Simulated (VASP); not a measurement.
# Bi2Pd (I4/mmm) in VASP: single point with PBEsol

Aim: the single point of Bi2Pd with PBEsol.

Everything below comes from runs of VASP 6.6.1. Logs are shortened: lines on timing, memory, paths and dates and some standing lists are left out, and cuts for length are marked.

## (1) The cell of the first run

It takes space group I4/mmm (No. 139, tetragonal). Conventional cell: a = 3.387 Å, b = 3.387 Å, c = 13.247 Å, α = 90.00°, β = 90.00°, γ = 90.00°. Bi (site symmetry 4mm) has 4 Pd at 2.97 Å and 9 Bi at 3.39 to 3.93 Å within 4.0 Å. Within 3.9 Å of Pd (site symmetry 4/mmm) lie 8 Bi at 2.97 Å and 4 Pd at 3.39 Å.

## (2) Single point, PBEsol

The input, INCAR:

```
SYSTEM = Bi2Pd
ALGO     = Normal         ! electronic algorithm
EDIFF    = 1E-6           ! SCF threshold, eV
ENCUT    = 520            ! plane-wave cutoff, eV
GGA      = PS             ! functional
ISIF     = 2              ! what is computed and relaxed
ISMEAR   = -1             ! smearing method
LASPH    = .TRUE.         ! aspherical terms in the spheres
LCHARG   = .TRUE.         ! write CHGCAR
LELF     = .TRUE.         ! ELF
LREAL    = .FALSE.        ! projectors in reciprocal space
LVHAR    = .TRUE.       
LWAVE    = .FALSE.        ! write WAVECAR
NBANDS   = 27             ! bands
NELM     = 100            ! most SCF steps
PREC     = Accurate       ! precision mode
SIGMA    = 0.05           ! smearing width, eV
```

The input, KPOINTS:

```
k-points
0
G
  14 14 14
  0 0 0
```

The input, POSCAR:

```
Bi2Pd
1.0
   -1.6933394177      1.6933394177      6.6234712842
    1.6933394177     -1.6933394177      6.6234712842
    1.6933394177      1.6933394177     -6.6234712842
Bi Pd
2 1
Direct
    0.6323176200      0.6323176200      0.0000000000
    0.3676823800      0.3676823800      0.0000000000
    0.0000000000      0.0000000000      0.0000000000
```

Potentials or basis: VASP PAW PBE potentials, release 64 (Bi_d, Pd).

The run is started by

```sh
> cat potpaw_PBE.64/Bi_d/POTCAR potpaw_PBE.64/Pd/POTCAR > POTCAR
> mpirun -np 1 vasp_std > vasp.out
```

OUTCAR:

```text
SYSTEM = Bi2Pd
   EDIFF = 1E-6
   ENCUT = 520
   GGA = PS
   ISIF = 2
   ISMEAR = -1
   LASPH = .TRUE.
   LREAL = .FALSE.
   NELM = 100
   PREC = Accurate

 ion  position               nearest neighbor table
   1  0.632  0.632  0.000-   3 2.97   3 2.97   3 2.97   3 2.97   2 3.51
   2  0.368  0.368  0.000-   3 2.97   3 2.97   3 2.97   3 2.97   1 3.51
   3  0.000  0.000  0.000-   1 2.97   1 2.97   1 2.97   2 2.97   1 2.97   2 2.97   2 2.97   2 2.97

  LATTYP: Found a body centered tetragonal cell.
 ALAT       =     3.3866788354
 C/A-ratio  =     3.9114847354

  Lattice vectors:

 A1 = (  -1.6933394177,   1.6933394177,   6.6234712842)
 A2 = (   1.6933394177,  -1.6933394177,   6.6234712842)
 A3 = (   1.6933394177,   1.6933394177,  -6.6234712842)

Analysis of symmetry for initial positions (statically):
=====================================================================
 Subroutine PRICEL returns:
 Original cell was already a primitive cell.

 Routine SETGRP: Setting up the symmetry group for a
 body centered tetragonal supercell.

 Subroutine GETGRP returns: Found 16 space group operations
 (whereof 16 operations were pure point group operations)
 out of a pool of 16 trial point group operations.

The static configuration has the point symmetry D_4h.

Analysis of symmetry for dynamics (positions and initial velocities):
=====================================================================
 Subroutine PRICEL returns:
 Original cell was already a primitive cell.

 Routine SETGRP: Setting up the symmetry group for a
 body centered tetragonal supercell.

 Subroutine GETGRP returns: Found 16 space group operations
 (whereof 16 operations were pure point group operations)
 out of a pool of 16 trial point group operations.

The dynamic configuration has the point symmetry D_4h.

 Subroutine INISYM returns: Found 16 space group operations
 (whereof 16 operations are pure point group operations),
 and found     1 'primitive' translations

----------------------------------------------------------------------------------------

                                     Primitive cell

  volume of cell :      75.9685

  direct lattice vectors                    reciprocal lattice vectors
    -1.693339418  1.693339418  6.623471284     0.000000000  0.295274530  0.075489117
     1.693339418 -1.693339418  6.623471284     0.295274530  0.000000000  0.075489117
     1.693339418  1.693339418 -6.623471284     0.295274530  0.295274530  0.000000000

  length of vectors
     7.043093682  7.043093682  7.043093682     0.304771479  0.304771479  0.417581244

  position of ions in fractional coordinates (direct lattice)
     0.632317620  0.632317620  0.000000000
     0.367682380  0.367682380  0.000000000
     0.000000000  0.000000000  0.000000000

  ion indices of the primitive-cell ions
   primitive index   ion index
                 1           1
                 2           2
                 3           3

----------------------------------------------------------------------------------------

 KPOINTS: k-points

Automatic generation of k-mesh.
 Grid dimensions read from file:
 generate k-points for:   14   14   14

 Generating k-lattice:

  Cartesian coordinates                     Fractional coordinates (reciprocal lattice)
     0.000000000  0.021091038  0.005392080     0.071428571  0.000000000 -0.000000000
     0.021091038  0.000000000  0.005392080     0.000000000  0.071428571 -0.000000000
     0.021091038  0.021091038  0.000000000     0.000000000  0.000000000  0.071428571

  Length of vectors
     0.021769391  0.021769391  0.029827232

  Shift w.r.t. Gamma in fractional coordinates (k-lattice)
     0.000000000  0.000000000  0.000000000

 Subroutine IBZKPT returns following result:
 ===========================================

 Found    244 irreducible k-points:

 Following reciprocal coordinates:
            Coordinates               Weight
  0.000000  0.000000  0.000000      1.000000
  0.071429  0.000000 -0.000000      8.000000
  0.142857  0.000000  0.000000      8.000000
  0.214286  0.000000  0.000000      8.000000
  0.285714  0.000000 -0.000000      8.000000
  0.357143  0.000000 -0.000000      8.000000
[... 16 lines left out ...]
  0.214286  0.142857  0.000000     16.000000
  0.285714  0.142857 -0.000000     16.000000
 [... further k-points ...]
   k-points           NKPTS =    244   k-points in BZ     NKDIM =    244   number of bands    NBANDS=     27
   number of dos      NEDOS =    301   number of ions     NIONS =      3
   total plane-waves  NPLWV = 157464
   dimension x,y,z NGX =    54 NGY =   54 NGZ =   54
   dimension x,y,z NGXF=   108 NGYF=  108 NGZF=  108
   ions per type =               2   1
   NGX,Y,Z   is equivalent  to a cutoff of  12.75, 12.75, 12.75 a.u.
   NGXF,Y,Z  is equivalent  to a cutoff of  25.49, 25.49, 25.49 a.u.
 SYSTEM =  Bi2Pd
   PREC   = accura    normal or accurate (medium, high low for compatibility)
   ISTART =      0    job   : 0-new  1-cont  2-samecut
   ICHARG =      2    charge: 1-file 2-atom 10-const
   ISPIN  =      1    spin polarized calculation?
   LNONCOLLINEAR =      F non collinear calculations
   LSORBIT =      F    spin-orbit coupling
   LASPH  =      T    aspherical Exc in radial PAW
   ENCUT  =  520.0 eV  38.22 Ry    6.18 a.u.  13.10 13.10 13.10*2*pi/ulx,y,z
   NELM   =    100;   NELMIN=  2; NELMDL= -5     # of ELM steps
   EDIFF  = 0.1E-05   stopping-criterion for ELM
   LREAL  =      F    real-space projection
   EDIFFG = 0.1E-04   stopping-criterion for IOM
   NSW    =      0    number of steps for IOM
   IBRION =     -1    ionic relax: 0-MD 1-quasi-New 2-CG
   NFREE  =      0    steps in history (QN), initial steepest desc. (CG)
   ISIF   =      2    stress and relaxation
   ISYM   =      2    0-nonsym 1-usesym 2-fastsym
   POTIM  = 0.5000    time-step for ionic-motion
   TEBEG  =    0.0;   TEEND  =   0.0 temperature during run
   PSTRESS=    0.0 pullay stress
   NELECT =      40.0000    total number of electrons
   NUPDOWN=      -1.0000    fix difference up-down
   EMIN   =  10.00;   EMAX   =-10.00  energy-range for DOS
   EFERMI =   0.00;   METHOD = LEGACY
   ISMEAR =    -1;   SIGMA  =   0.05  broadening in eV -4-tet -1-fermi 0-gaus
   EFERMI_NEDOS =   21; number of points for ismear=-14 and -15
   IALGO  =     38    algorithm
   IMIX   =      4    mixing-type and parameters
     AMIX     =   0.40;   BMIX     =  1.00
     AMIX_MAG =   1.60;   BMIX_MAG =  1.00
  volume/ion in A,a.u.               =      25.32       170.89
  Fermi-wavevector in a.u.,A,eV,Ry     =   1.321956  2.498134 23.777094  1.747567
  Thomas-Fermi vector in A             =   2.451672
   LORBIT       =      0    0 simple, 1 ext, 2 COOP (PROOUT), +10 PAW based schemes
   GGA     = PS    functional components
   LHFCALC =     F    Hartree Fock is set to
   AEXX    =    0.0000 exact exchange contribution
   IVDW    =     0    specifies the selected vdW correction
   LEPSILON=     F    determine dielectric tensor
   LRPA    =     F    only Hartree local field effects (RPA)
 non-spin polarized calculation
  energy-cutoff  :      520.00
  volume of cell :       75.97
 maximum number of plane-waves:      2068
 NGX is ok and might be reduce to    54
   NGX = 27   NGY = 27   NGZ = 27

 number of electron      40.0000007 magnetization

 Free energy of the ion-electron system (eV)
  ---------------------------------------------------
  ext. energy  EPLUGINS =         0.00000000
  ---------------------------------------------------
  free energy    TOTEN  =       -15.24591532 eV

  energy without entropy =      -15.23476543  energy(sigma->0) =      -15.24034037

 E-fermi :   8.5377     XC(G=0): -11.0257

 val. band max:        8.5320561613   @ k =  -0.2143   0.2143   0.0000
 cond. band min:       8.5410059840   @ k =  -0.3571   0.2857   0.0000
 fundamental gap:      0.0089498226
 Fermi energy:         8.5376540167

 k-point     1 :       0.0000    0.0000    0.0000
  band No.  band energies     occupation
      1     -14.6353      2.00000
      2     -14.6324      2.00000
      3     -14.5735      2.00000
      4     -14.5020      2.00000
      5     -14.4494      2.00000
      6     -14.4494      2.00000
[... 19 lines left out ...]
     26      15.5168      0.00000
     27      16.8309      0.00000

 k-point     2 :       0.0714    0.0000   -0.0000
  band No.  band energies     occupation
      1     -14.6284      2.00000
      2     -14.6254      2.00000
      3     -14.5703      2.00000
      4     -14.4988      2.00000
      5     -14.4538      2.00000
      6     -14.4504      2.00000
[... 19 lines left out ...]
     26      16.1284      0.00000
     27      16.8609      0.00000

 k-point     3 :       0.1429    0.0000    0.0000
  band No.  band energies     occupation
      1     -14.6116      2.00000
      2     -14.6086      2.00000
      3     -14.5579      2.00000
      4     -14.4887      2.00000
      5     -14.4649      2.00000
      6     -14.4558      2.00000
[... 19 lines left out ...]
     26      16.5899      0.00000
     27      17.3465      0.00000

 k-point     4 :       0.2143    0.0000    0.0000
  band No.  band energies     occupation
      1     -14.5985      2.00000
      2     -14.5878      2.00000
      3     -14.5309      2.00000
      4     -14.4848      2.00000
      5     -14.4675      2.00000
      6     -14.4627      2.00000
[... 19 lines left out ...]
     26      15.7055      0.00000
     27      16.7860      0.00000

 k-point     5 :       0.2857    0.0000   -0.0000
  band No.  band energies     occupation
      1     -14.5918      2.00000
      2     -14.5709      2.00000
      3     -14.5058      2.00000
      4     -14.4936      2.00000
      5     -14.4731      2.00000
      6     -14.4567      2.00000
[... 19 lines left out ...]
     26      15.8787      0.00000
     27      16.2647      0.00000

 k-point     6 :       0.3571    0.0000   -0.0000
  band No.  band energies     occupation
      1     -14.5881      2.00000
      2     -14.5603      2.00000
      3     -14.5195      2.00000
      4     -14.4926      2.00000
      5     -14.4638      2.00000
      6     -14.4601      2.00000
[... 444 lines left out ...]
      1     -14.6208      2.00000
      2     -14.6181      2.00000
      3     -14.5678      2.00000
      4     -14.4960      2.00000
      5     -14.4527      2.00000
      6     -14.4524      2.00000
[... 19 lines left out ...]
     26      16.3932      0.00000
     27      16.9627      0.00000

 k-point    22 :       0.1429    0.1429    0.0000
  band No.  band energies     occupation
      1     -14.5812      2.00000
      2     -14.5763      2.00000
      3     -14.5525      2.00000
      4     -14.4818      2.00000
      5     -14.4694      2.00000
      6     -14.4677      2.00000
[... 19 lines left out ...]
     26      17.0637      0.00000
     27      17.3305      0.00000

 k-point    23 :       0.2143    0.1429    0.0000
  band No.  band energies     occupation
      1     -14.5627      2.00000
      2     -14.5516      2.00000
      3     -14.5291      2.00000
      4     -14.4882      2.00000
      5     -14.4738      2.00000
      6     -14.4615      2.00000
[... 19 lines left out ...]
     26      17.0087      0.00000
     27      17.5973      0.00000

 k-point    24 :       0.2857    0.1429   -0.0000
  band No.  band energies     occupation
      1     -14.5581      2.00000
      2     -14.5319      2.00000
      3     -14.5051      2.00000
      4     -14.4919      2.00000
      5     -14.4778      2.00000
      6     -14.4647      2.00000
[... 19 lines left out ...]
     26      16.5001      0.00000
     27      17.4877      0.00000

 [... further k-points ...]
[... 5 lines left out ...]
  --------------------------------------------------------------------------------------
  -------------------------------------------------------------------------------------
  Total       -1.0985578     -1.0985578     -1.1728019      0.0000000      0.0000000      0.0000000
  in kB      -23.1686020    -23.1686020    -24.7344097      0.0000000      0.0000000      0.0000000
  external PRESSURE =     -23.6905379 kB  Pullay stress =       0.0000000 kB

 VOLUME and BASIS-vectors are now :
 -----------------------------------------------------------------------------
  energy-cutoff  :      520.00
  volume of cell :       75.97
      direct lattice vectors                 reciprocal lattice vectors
    -1.693339418  1.693339418  6.623471284     0.000000000  0.295274530  0.075489117
     1.693339418 -1.693339418  6.623471284     0.295274530  0.000000000  0.075489117
     1.693339418  1.693339418 -6.623471284     0.295274530  0.295274530  0.000000000

 POSITION                                       TOTAL-FORCE (eV/Angst)
 -----------------------------------------------------------------------------------
      0.00000      0.00000      8.37628        -0.000000     -0.000000      0.029692
      0.00000      0.00000      4.87067         0.000000      0.000000     -0.029692
      0.00000      0.00000      0.00000         0.000000      0.000000     -0.000000
 -----------------------------------------------------------------------------------
    total drift:                               -0.000000      0.000000      0.000000

  FREE ENERGIE OF THE ION-ELECTRON SYSTEM (eV)
  ---------------------------------------------------
  free  energy   TOTEN  =       -15.2459153159 eV

  energy  without entropy=      -15.2347654286  energy(sigma->0) =      -15.24034037
```

Run time: 12 min. Hardware: 1 thread of Intel Xeon 6975P-C (Granite Rapids), shared host; peak memory 0.7 GiB.

Results:

- Free energy: -15.2459 eV
- Pressure: -2.4 GPa
- Largest force: 0.030 eV/Å
- Band gap on the k mesh: zero (bands 20 and 21 overlap by 2.96 eV)

Forces in eV/Å, atoms in the order of the input:
```
Bi   0.000  0.000  0.030
Bi   0.000  0.000 -0.030
Pd   0.000  0.000  0.000
```

Stress tensor (GPa, compression positive):
```
-2.32  0.00  0.00
 0.00 -2.32  0.00
 0.00  0.00 -2.47
```

Levels at points of the mesh, in eV from the Fermi level:
```
           k point  band 16  band 17  band 18  band 19  band 20  band 21  band 22  band 23  band 24  band 25
(0.00, 0.00, 0.00)    -3.17    -2.73    -2.60     1.46     2.25     2.25     3.29     3.29     4.30     5.99
(0.50, 0.00, 0.00)    -3.32    -3.16    -2.81    -2.32    -1.78     1.05     4.27     4.47     4.75     5.81
(0.50, 0.50, 0.00)    -3.85    -3.29    -2.84    -1.96    -0.78     0.40     1.02     1.28     1.94     3.33
(0.50, 0.50, 0.50)    -3.14    -2.63    -2.60    -1.74     1.55     1.55     4.49     4.49     5.80     7.06
```

Caveat: the PAW data sets were made with another functional, which shifts forces and pressure a little; spin-orbit coupling is left out, which moves the levels of the heavy elements.
